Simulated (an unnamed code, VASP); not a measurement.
## BaTiO3: VASP beside the unnamed code

Aim: how closely do two programs agree when they are given the same cell, functional and k mesh? The structure shown is the start of the unnamed-code relaxation below; VASP solves that cell, so the two are compared at the walk's first step.

Main program and level: unnamed code; plane waves, with VASP 6.6.1 beside it; PBEsol.

## (1) Set-up

The structure is tetragonal, space group P4mm (No. 99). The conventional cell has a = 3.991 Å, b = 3.991 Å, c = 4.133 Å, α = 90.00°, β = 90.00°, γ = 90.00°. O has 2 Ti at 1.84 to 2.30 Å and 4 Ba at 2.83 Å nearest. Nearest to O lie 2 Ti at 2.00 Å and 4 Ba at 2.80 to 2.95 Å. Nearest to Ti lie 6 O at 1.84 to 2.30 Å. Nearest to Ba lie 12 O at 2.80 to 2.95 Å. Farther neighbours and most contacts between anions are not listed.

## (2) the unnamed code: relaxation, PBEsol

The unnamed code runs on its PAW soft_1 files.

The two programs are compared at the cell with which this relaxation starts, whose forces are those of its first step.

Input file input.yaml:

```yaml
crystal:
  lattice:
    - [3.9909431934, 0.0, 0.0]
    - [0.0, 3.9909431934, 0.0]
    - [0.0, 0.0, 4.133016545]
  atoms:
    - { symbol: O, position: [0.5, 0.5, 0.0336946088] }
    - { symbol: O, position: [0.5, 0.0, 0.5186495139] }
    - { symbol: O, position: [0.0, 0.5, 0.5186495139] }
    - { symbol: Ti, position: [0.5, 0.5, 0.477785177] }
    - { symbol: Ba, position: [0.0, 0.0, -0.0057788135] }
kpoints:
  mp_grid: { grid: [8, 8, 8] }
hamiltonian:
  xc: pbesol
  pseudopotentials: { kind: paw, paw: { folder: soft_1 }, xc_functional: pbe }
scf:
  occupations: { method: fixed }
output:
  forces: true
  stress: true
  eigenvalues: true
relax:
  adjacent_minimum: "off"
  f_tol: 0.001
  max_steps: 60
  cell: { stress_tol: 0.01, fix: [volume] }
```

The run is started by

```console
> dft run input.yaml --threads 4 --pin off --max-ram 16384MiB --backend cpu --events-out ev --progress --plain --runs-dir out
```

Numbers of over 12 decimals in the logs are rounded to 6 here.

Log:

```text
Engine: dft, aarch64-unknown-linux-gnu
Pseudopotentials: kind: paw
Pseudopotential: O, paw, valence charge 6, recommended cutoff 420 eV (normal), soft_1/O.paw
Pseudopotential: Ti, paw, valence charge 12, recommended cutoff 420 eV (normal), soft_1/Ti.paw
Pseudopotential: Ba, paw, valence charge 10, recommended cutoff 420 eV (normal), soft_1/Ba.paw
Functional definition: PBEsol
  exchange = pbesol_x
  correlation = pbesol_c
Crystal: 5 atoms, lattice volume = 65.829 Å³
Basis set: ecut = 420 eV, 1301 PW (Γ), exchange–correlation on 54×54×60 points (8 copies of the dense FFT grid, shifted against one another)
Bands: 25, of which v1, the nominal top of the filled ones, is band 20 counted from 1 (19 counted from 0)
Symmetry: 8 space group operations
Space group: P4mm (ITA 99), of the structure as read, at distance tolerance 4.0e-5 Å
k-points: 75 of 512 (time reversal used)
Non-local potential: O, projectors of the file, l = 0: 2, l = 1: 2, l = 2: 1
Non-local potential: Ti, projectors of the file, l = 0: 3, l = 1: 2, l = 2: 3, l = 3: 1
Non-local potential: Ba, projectors of the file, l = 0: 3, l = 1: 2, l = 2: 2, l = 3: 2
PAW form: soft (Blöchl's): semilocal exchange-correlation on the pseudo side does not see the compensation charge
PAW frozen core: O, regenerated for the run's functional, and the local potential with it (the file was generated under x = pbe(κ = 0.804, μ = 0.219515), c = pbe(β = 0.066725))
PAW frozen core: Ti, regenerated for the run's functional, and the local potential with it (the file was generated under x = pbe(κ = 0.804, μ = 0.219515), c = pbe(β = 0.066725))
PAW frozen core: Ba, regenerated for the run's functional, and the local potential with it (the file was generated under x = pbe(κ = 0.804, μ = 0.219515), c = pbe(β = 0.066725))
PAW one-centre angular grid: O, 110 points (default); XC on 64 Gauss nodes
PAW one-centre angular grid: Ti, 590 points (default); XC on 64 Gauss nodes
PAW one-centre angular grid: Ba, 194 points (default); XC on 64 Gauss nodes
Initial density: superposition of atomic densities (chi_scale 0.1, normalization cell, long waves kept (reshape's long-wave potential 0.00 eV rms))
Initial wavefunctions: pseudopotential atomic-orbital guess
Functional: x = pbesol(κ = 0.804, μ = 0.123457), c = pbesol(β = 0.046)
SCF iter   1: F=—  HF=-10028.071087 eV  |F-HF|=—  |Δ(HF+E_count)|=         —  Δρ=5.74e-2  dr2=2.11e0  ethr=3.10e-3  ⟨swp⟩=4.8  Hψ=7267  notcnv=0  defer=149
preconditioner: auto → Resta (q_TF=auto, 2.511 Å⁻¹)  ε∞=5.8  [insulator: Δε(μ)=2.026 eV  Ē_g=11.435 eV  n_scr=18 (ndim 8)  ℏωp=25.1 eV  f_vac=0.000  ε∞_Penn≈5.8]
SCF iter   2: F=—  HF=-10027.674419 eV  |F-HF|=—  |Δ(HF+E_count)|=   3.97e-1  Δρ=2.34e-2  dr2=5.07e-1  ethr=3.10e-3  ⟨swp⟩=2.4  Hψ=3466  notcnv=0  defer=88
SCF iter   3: F=—  HF=-10027.629159 eV  |F-HF|=—  |Δ(HF+E_count)|=   4.53e-2  Δρ=1.70e-2  dr2=1.77e-1  ethr=1.27e-3  ⟨swp⟩=2.2  Hψ=3004  notcnv=0  defer=144
SCF iter   4: F=—  HF=-10027.605244 eV  |F-HF|=—  |Δ(HF+E_count)|=   2.39e-2  Δρ=7.73e-3  dr2=4.67e-2  ethr=4.43e-4  ⟨swp⟩=2.0  Hψ=2947  notcnv=0  defer=142
SCF iter   5: F=—  HF=-10027.599315 eV  |F-HF|=—  |Δ(HF+E_count)|=   5.93e-3  Δρ=2.15e-3  dr2=3.24e-3  ethr=1.17e-4  ⟨swp⟩=2.0  Hψ=2617  notcnv=0  defer=210
SCF iter   6: F=—  HF=-10027.599595 eV  |F-HF|=—  |Δ(HF+E_count)|=   2.80e-4  Δρ=1.19e-3  dr2=7.85e-4  ethr=8.10e-6  ⟨swp⟩=2.1  Hψ=2981  notcnv=0  defer=218
SCF iter   7: F=—  HF=-10027.599505 eV  |F-HF|=—  |Δ(HF+E_count)|=   8.99e-5  Δρ=1.80e-4  dr2=1.35e-5  ethr=1.96e-6  ⟨swp⟩=2.0  Hψ=2962  notcnv=0  defer=137
SCF iter   8: F=—  HF=-10027.599344 eV  |F-HF|=—  |Δ(HF+E_count)|=   1.61e-4  Δρ=4.68e-5  dr2=1.36e-6  ethr=3.38e-8  ⟨swp⟩=2.2  Hψ=3238  notcnv=0  defer=75
SCF iter   9: F=-10027.599344 eV  HF=-10027.599344 eV  |F-HF|=1.19e-8  |Δ(HF+E_count)|=   1.79e-7  Δρ=8.69e-6  dr2=6.04e-8  ethr=2.50e-10  ⟨swp⟩=8.5  Hψ=10508  notcnv=0
SCF 1 converged in 9 iterations: F = -10027.599344 eV  dr2 = 6.04e-8
  greatest PAW one-centre occupation: 0.998 electrons in one spin orbital (limit 2), on the Ti atom at site 3 (counted from 0), in its partial waves of l = 0
relax step   1: F+E_penalty+E_count = -10027.59934436 eV  Δ(F+E_penalty+E_count) = +0.000e0 eV  max|allowed force component| = 2.205e-1 eV/Å  Δτ_max = 0.0000 Å  P = -5.300 GPa  Ω = 65.829 Å³  fix = [volume]  reactions: volume -5.300 GPa  (9 SCF iters, dr2 threshold 1.00e-7 eV, accepted)
[...]
relax step   7: F+E_penalty+E_count = -10027.60422960 eV  Δ(F+E_penalty+E_count) = -3.031e-5 eV  max|allowed force component| = 1.119e-3 eV/Å  Δτ_max = 0.0000 Å  P = -4.063 GPa  Ω = 65.829 Å³  fix = [volume]  reactions: volume -4.063 GPa  stress off target by 3.56e-2 GPa on what of the cell is left free  SCF on the basis re-selected at this cell (its energy is not comparable with the rows above)  (8 SCF iters)
[...]
relax step   8: F+E_penalty+E_count = -10027.60423864 eV  Δ(F+E_penalty+E_count) = -9.047e-6 eV  max|allowed force component| = 9.215e-4 eV/Å  Δτ_max = 0.0007 Å  P = -4.025 GPa  Ω = 65.829 Å³  energy of the carried Pulay correction = +3.564e-6 eV  fix = [volume]  reactions: volume -4.025 GPa  (6 SCF iters, dr2 threshold 3.17e-9 eV, accepted)
[...]
relax step   9: F+E_penalty+E_count = -10027.60424075 eV  Δ(F+E_penalty+E_count) = -2.101e-6 eV  max|allowed force component| = 9.099e-4 eV/Å  Δτ_max = 0.0000 Å  P = -4.025 GPa  Ω = 65.829 Å³  fix = [volume]  reactions: volume -4.025 GPa  stress off target by 4.02e-3 GPa on what of the cell is left free  SCF on the basis re-selected at this cell (its energy is not comparable with the rows above)  (8 SCF iters)
basis re-selected at this cell: Δ(F+E_penalty+E_count) = -2.101e-6 eV, ΔP = -0.000 GPa vs the last step (what re-selecting the basis moved, of the pressure what is left beyond the Pulay correction that the steps carried, after the strain that the cell walked since its last selection, with what the two solves' SCF thresholds leave and, on support functions, any second-order correction that the steps lacked; it is no m [...]
SCF converged after 8 iterations
Free energy (F): -10027.604241 eV
Harris-Foulkes:  -10027.604241 eV  (|F-HF|=1.82e-12)
Internal energy: -10027.604241 eV  (E = F + TS)
E sigma→0 (E₀):  -10027.604241 eV
Fermi energy:    9.971077 eV
--- Per-component energies (eV) ---
  E_band       = -159.147064
  E_kinetic    = 943.291111
  E_local      = -2235.260262  (includes V_loc(G=0)·N_el)
  E_nonlocal   = 310.805308
  E_hartree    = 856.168487
  E_xc         = -526.660966
  E_vxc        = -549.031044  (∫ρ·V_xc dr)
  E_paw        = -6595.086870  (= ΣΔE_a)
  E_vpaw       = -341.291379  (= ΣTr[D̂ρ^β])
  E_aug_tail   = 0.002205  (compensation charges beyond the density's cutoff)
  E_ewald      = -2781.259939
  E_core_change = 0.396686  (= ΣΔE_core)
  E_smearing   = -0.000000  (= −TS)
  E_closure    = -0.000000  (closes the sum)
  Σ components = -10027.604241   (vs F -10027.604241, Δ=0.00e0)
--- Forces (eV/Å), atoms counted from 1 ---
  atom   1  O      0.00000000     0.00000000    -0.00088809
  atom   2  O     -0.00000000     0.00000000     0.00008958
  atom   3  O     -0.00000000    -0.00000000     0.00008958
  atom   4  Ti     0.00000000     0.00000000     0.00091002
  atom   5  Ba     0.00000000     0.00000000    -0.00020048
  max |Σ_I F_I| component: 6.16e-7 eV/Å
--- Stress (GPa, compression-positive) ---
       -4.027497      -0.000000       0.000000
       -0.000000      -4.027497       0.000000
        0.000000       0.000000      -4.021472
  P = ⅓ Tr σ = -4.0255 GPa (-40.255 kbar)
--- Band table (eV; the first three rows and the last of 75) ---
  k-point 0: bands = [... 16 lower, 8.5947, 9.1178, 9.4354, 9.4354, 11.7987, 12.4284, 12.4284, 14.1471, ... 1 higher]
  k-point 1: bands = [... 16 lower, 8.4862, 8.8929, 9.4134, 9.4134, 11.8137, 12.5916, 12.5916, 14.1474, ... 1 higher]
  k-point 2: bands = [... 16 lower, 8.2468, 8.4363, 9.3526, 9.3526, 11.8504, 12.9740, 12.9740, 14.1483, ... 1 higher]
  k-point 74: bands = [... 16 lower, 7.3995, 9.5244, 9.5244, 9.9711, 14.0554, 14.0554, 14.1614, 16.0242, ... 1 higher]
--- Relaxed structure (7 steps of the walk, 7 accepted, 2 SCFs on fresh bases) ---
  F+E_penalty+E_count = -10027.60424075 eV   max|allowed force component| = 9.099e-4 eV/Å   (the final SCF, on the basis selected at the relaxed cell)
  cell:  # Å, volume = 65.8291 Å³
    - [3.970146, 0, 0]
    - [0, 3.970146, 0.0]
    - [0, 0.0, 4.176431]
  atoms:
    - { symbol: O, position: [0.500000, 0.500000, 0.039885] }
    - { symbol: O, position: [0.500000, 0, 0.520191] }
    - { symbol: O, position: [0, 0.500000, 0.520191] }
    - { symbol: Ti, position: [0.500000, 0.500000, 0.473135] }
    - { symbol: Ba, position: [0, 0, -0.010402] }
```

Elapsed: 35 s, on 4 threads of Arm Neoverse V1, shared host; peak memory 0.44 GiB.

## (3) VASP: single point, PBEsol, start cell, pair 1

The same cell, functional and mesh now go to VASP, with its own data sets.

Lines of VASP's logs that name or quote its potential files are left out.

Input file INCAR:

```
SYSTEM = BaTiO3
PREC = Accurate
ENCUT = 520
EDIFF = 1E-06
NELM = 120
ISMEAR = 0
SIGMA = 0.01
LREAL = .FALSE.
ALGO = Normal
GGA = PS
NBANDS = 26
LASPH = .TRUE.
LORBIT = 11
LWAVE = .FALSE.
LCHARG = .FALSE.
ISIF = 2
GGA_COMPAT = .FALSE.
EFERMI = MIDGAP
KPAR = 2
```

Input file POSCAR:

```
BaTiO3
1.0
    3.9909430000      0.0000000000      0.0000000000
    0.0000000000      3.9909430000      0.0000000000
    0.0000000000      0.0000000000      4.1330170000
O Ti Ba
3 1 1
Direct
    0.5000001253      0.5000001253      0.0336945142
    0.5000001253      0.0000000000      0.5186494515
    0.0000000000      0.5000001253      0.5186494515
    0.5000001253      0.5000001253      0.4777851144
    0.0000000000      0.0000000000      0.9942211706
```

Input file KPOINTS:

```
Automatic mesh
0
Gamma
8 8 8
0 0 0
```

The projector-augmented-wave data sets are O, Ti_sv and Ba_sv (PBE family, release 64).

The run is started by

```console
> mpirun -np 2 vasp_std
```

Log:

```text
[banner, memory and clock lines left out]
running    2 mpi-ranks, on    1 nodes
 distrk:  each k-point on    1 cores,    2 groups
 distr:  one band on    1 cores,    1 groups

 POSCAR found type information on POSCAR O TiBa
 POSCAR found :  3 types and       5 ions
|                                                                             |
|               ----> ADVICE to this user running VASP <----                  |
|                                                                             |
|     You enforced a specific xc type in the INCAR file but a different       |
|     [... a line on the potential file left out ...]
|     I HOPE YOU KNOW WHAT YOU ARE DOING!                                     |
|                                                                             |

 LDA part: xc-table for (Slater+PW92), standard interpolation
 POSCAR, INCAR and KPOINTS ok, starting setup
 FFT: planning ... GRIDC
 FFT: planning ... GRID_SOFT
 FFT: planning ... GRID
 WAVECAR not read
 entering main loop
       N       E                     dE             d eps       ncg     rms          rms(c)
DAV:   1     0.438815838592E+03    0.43882E+03   -0.21034E+04  3900   0.166E+03
DAV:   2    -0.436125405944E+01   -0.44318E+03   -0.42813E+03  4588   0.451E+02
DAV:   3    -0.498998628083E+02   -0.45539E+02   -0.45160E+02  5528   0.141E+02
DAV:   4    -0.520187388924E+02   -0.21189E+01   -0.21155E+01  5824   0.269E+01
DAV:   5    -0.520854073966E+02   -0.66669E-01   -0.66650E-01  5450   0.356E+00    0.229E+01
DAV:   6    -0.422473102357E+02    0.98381E+01   -0.61484E+01  5908   0.708E+01    0.100E+01
DAV:   7    -0.421707423608E+02    0.76568E-01   -0.11268E+01  5278   0.244E+01    0.678E+00
DAV:   8    -0.419769406152E+02    0.19380E+00   -0.96071E-01  5124   0.917E+00    0.282E+00
DAV:   9    -0.420004552455E+02   -0.23515E-01   -0.24788E-01  5540   0.350E+00    0.121E+00
DAV:  10    -0.419866776983E+02    0.13778E-01   -0.85209E-02  5048   0.297E+00    0.433E-01
DAV:  11    -0.419852785072E+02    0.13992E-02   -0.77625E-03  5668   0.754E-01    0.109E-01
DAV:  12    -0.419850946840E+02    0.18382E-03   -0.10894E-03  4646   0.272E-01    0.407E-02
DAV:  13    -0.419850833431E+02    0.11341E-04   -0.15511E-04  5238   0.111E-01    0.190E-02
DAV:  14    -0.419850764812E+02    0.68619E-05   -0.62298E-05  5900   0.809E-02    0.745E-03
DAV:  15    -0.419850765178E+02   -0.36601E-07   -0.71490E-06  4658   0.228E-02
   1 F= -.41985077E+02 E0= -.41985077E+02  d E =0.000000E+00
```

OUTCAR, selected parts (step 3):

```text
ion  position               nearest neighbor table
   1  0.500  0.500  0.034-   4 1.84   4 2.30   5 2.83   5 2.83   5 2.83   5 2.83
   2  0.500  0.000  0.519-   4 2.00   4 2.00   5 2.80   5 2.80   5 2.95   5 2.95
   3  0.000  0.500  0.519-   4 2.00   4 2.00   5 2.80   5 2.80   5 2.95   5 2.95
   4  0.500  0.500  0.478-   1 1.84   2 2.00   3 2.00   2 2.00   3 2.00   1 2.30   5 3.46   5 3.46
                             5 3.46   5 3.46   5 3.54   5 3.54   5 3.54   5 3.54
   5  0.000  0.000  0.994-   2 2.80   3 2.80   2 2.80   3 2.80   1 2.83   1 2.83   1 2.83   1 2.83
                             3 2.95   2 2.95   3 2.95   2 2.95   4 3.46   4 3.46   4 3.46   4 3.46

  LATTYP: Found a simple tetragonal cell.
 ALAT       =     3.9909430000
 C/A-ratio  =     1.0355991053

 Subroutine GETGRP returns: Found  8 space group operations
 (whereof  8 operations were pure point group operations)

The static configuration has the point symmetry C_4v.

 Found     75 irreducible k-points:

   k-points           NKPTS =     75   k-points in BZ     NKDIM =     75   number of bands    NBANDS=     26

   dimension x,y,z NGX =    30 NGY =   30 NGZ =   32
   dimension x,y,z NGXF=    60 NGYF=   60 NGZF=   64

   ENCUT  =  520.0 eV  38.22 Ry    6.18 a.u.   7.42  7.42  7.68*2*pi/ulx,y,z

   NELECT =      40.0000    total number of electrons

 k-points in reciprocal lattice and weights: Automatic mesh
   0.00000000  0.00000000  0.00000000       0.002
   0.12500000  0.00000000  0.00000000       0.008
   0.25000000  0.00000000  0.00000000       0.008
   0.37500000  0.00000000  0.00000000       0.008
   0.50000000  0.00000000  0.00000000       0.004
   0.12500000  0.12500000  0.00000000       0.008
   0.25000000  0.12500000  0.00000000       0.016
   0.37500000  0.12500000  0.00000000       0.016
   0.50000000  0.12500000  0.00000000       0.008
[...]
0.50000000  0.37500000  0.50000000       0.008
   0.50000000  0.50000000  0.50000000       0.002

 average (electrostatic) potential at core
       1 -70.0755       2 -69.8288       3 -69.8288       4 -76.8452       5 -33.1117

 E-fermi :   4.5046

 k-point     1 :       0.0000    0.0000    0.0000
  band No.  band energies     occupation
    ...
     16       2.0809      2.00000
     17       2.3616      2.00000
     18       2.9382      2.00000
     19       3.1395      2.00000
     20       3.1395      2.00000
     21       5.3715      0.00000
     22       5.8737      0.00000
     23       5.8737      0.00000
     24       7.6571      0.00000
     25       7.8048      0.00000
    ...

 k-point     2 :       0.1250    0.0000    0.0000
  band No.  band energies     occupation
    ...
     16       1.9615      2.00000
     17       2.2937      2.00000
     18       2.7196      2.00000
     19       2.9574      2.00000
     20       3.0616      2.00000
     21       5.6756      0.00000
     22       5.8978      0.00000
     23       5.9337      0.00000
     24       7.7634      0.00000
     25       8.1073      0.00000
    ...

 k-point     3 :       0.2500    0.0000    0.0000
  band No.  band energies     occupation
    ...
     16       1.7602      2.00000
     17       2.0305      2.00000
     18       2.3013      2.00000
     19       2.6317      2.00000
     20       2.7888      2.00000
     21       5.9043      0.00000
     22       6.3360      0.00000
     23       6.3580      0.00000
     24       7.7610      0.00000
     25       8.7478      0.00000
    ...

  Total       -1.5219404     -1.5219404     -1.4822726      0.0000000      0.0000000      0.0000000
  in kB      -37.0416207    -37.0416207    -36.0761706      0.0000000      0.0000000      0.0000000
  external PRESSURE =     -36.7198040 kB  Pullay stress =       0.0000000 kB

  energy-cutoff  :      520.00
  volume of cell :       65.83
      direct lattice vectors                 reciprocal lattice vectors
     3.990943000  0.000000000  0.000000000     0.250567347  0.000000000  0.000000000
     0.000000000  3.990943000  0.000000000     0.000000000  0.250567347  0.000000000
     0.000000000  0.000000000  4.133017000     0.000000000  0.000000000  0.241954001

 POSITION                                       TOTAL-FORCE (eV/Angst)
 -----------------------------------------------------------------------------------
      1.99547      1.99547      0.13926         0.000000      0.000000      0.159086
      1.99547      0.00000      2.14359         0.000000     -0.000000     -0.035642
      0.00000      1.99547      2.14359         0.000000      0.000000     -0.035642
      1.99547      1.99547      1.97469         0.000000     -0.000000     -0.108132
      0.00000      0.00000      4.10913         0.000000      0.000000      0.020329
 -----------------------------------------------------------------------------------
    total drift:                               -0.002293     -0.002293     -0.000025

  FREE ENERGIE OF THE ION-ELECTRON SYSTEM (eV)
  ---------------------------------------------------
  free  energy   TOTEN  =       -41.9850765178 eV

  energy  without entropy=      -41.9850765178  energy(sigma->0) =      -41.98507652

 total charge
# of ion       s       p       d       tot
------------------------------------------
    1        1.564   3.437   0.000   5.001
    2        1.558   3.441   0.000   4.999
    3        1.558   3.441   0.000   4.999
    4        2.218   6.268   1.762  10.248
    5        2.001   5.629   0.321   7.952
--------------------------------------------------
tot          8.899  22.218   2.083  33.199

[... 3 further parts left out ...]
```

This run has no spin polarisation, so a moment on Ti, if there is one, isn't seen. Harder data sets than Ba_sv exist (the GW ones), and pressures, volumes and forces can shift noticeably with them.

## (4) Side by side

Known differences besides the potentials themselves: fixed occupations in the unnamed code, narrow Gaussian smearing in VASP; the cutoff is 420 eV in the unnamed code and 520 eV in VASP; the unnamed code makes its cores anew for this functional, VASP keeps those of its PBE data sets. Total energies have different zeros and are not compared.

Forces (eV/Å; atoms numbered as in POSCAR):

```csv
atom,"unnamed code x, y, z","VASP x, y, z"
O1,"0.000, 0.000, 0.221","0.000, 0.000, 0.159"
O2,"0.000, 0.000, -0.014","0.000, 0.000, -0.036"
O3,"0.000, 0.000, -0.014","0.000, 0.000, -0.036"
Ti4,"0.000, 0.000, -0.172","0.000, 0.000, -0.108"
Ba5,"0.000, 0.000, -0.020","0.000, 0.000, 0.020"
```

The forces differ by 26 meV/Å r.m.s., which is 51.1 % of the r.m.s. force of 0.052 eV/Å (both taken over all components).

(Continued in part 2 of 2.)

[Lines on the potential files, build, host, timing and source positions are cut from VASP's logs without a mark.]

[Logs are printed without paths, hosts, clocks, repeated set-up lines and the standing remarks that a program may print on its own settings, such as how far it seeks lower states.]

[Hosts, paths, dates, database ids (printed as entryN), source tags and the programs' standing remarks are cut or masked in the printed files.]

[VASP runs that did not converge can be left out without a line of their own.]
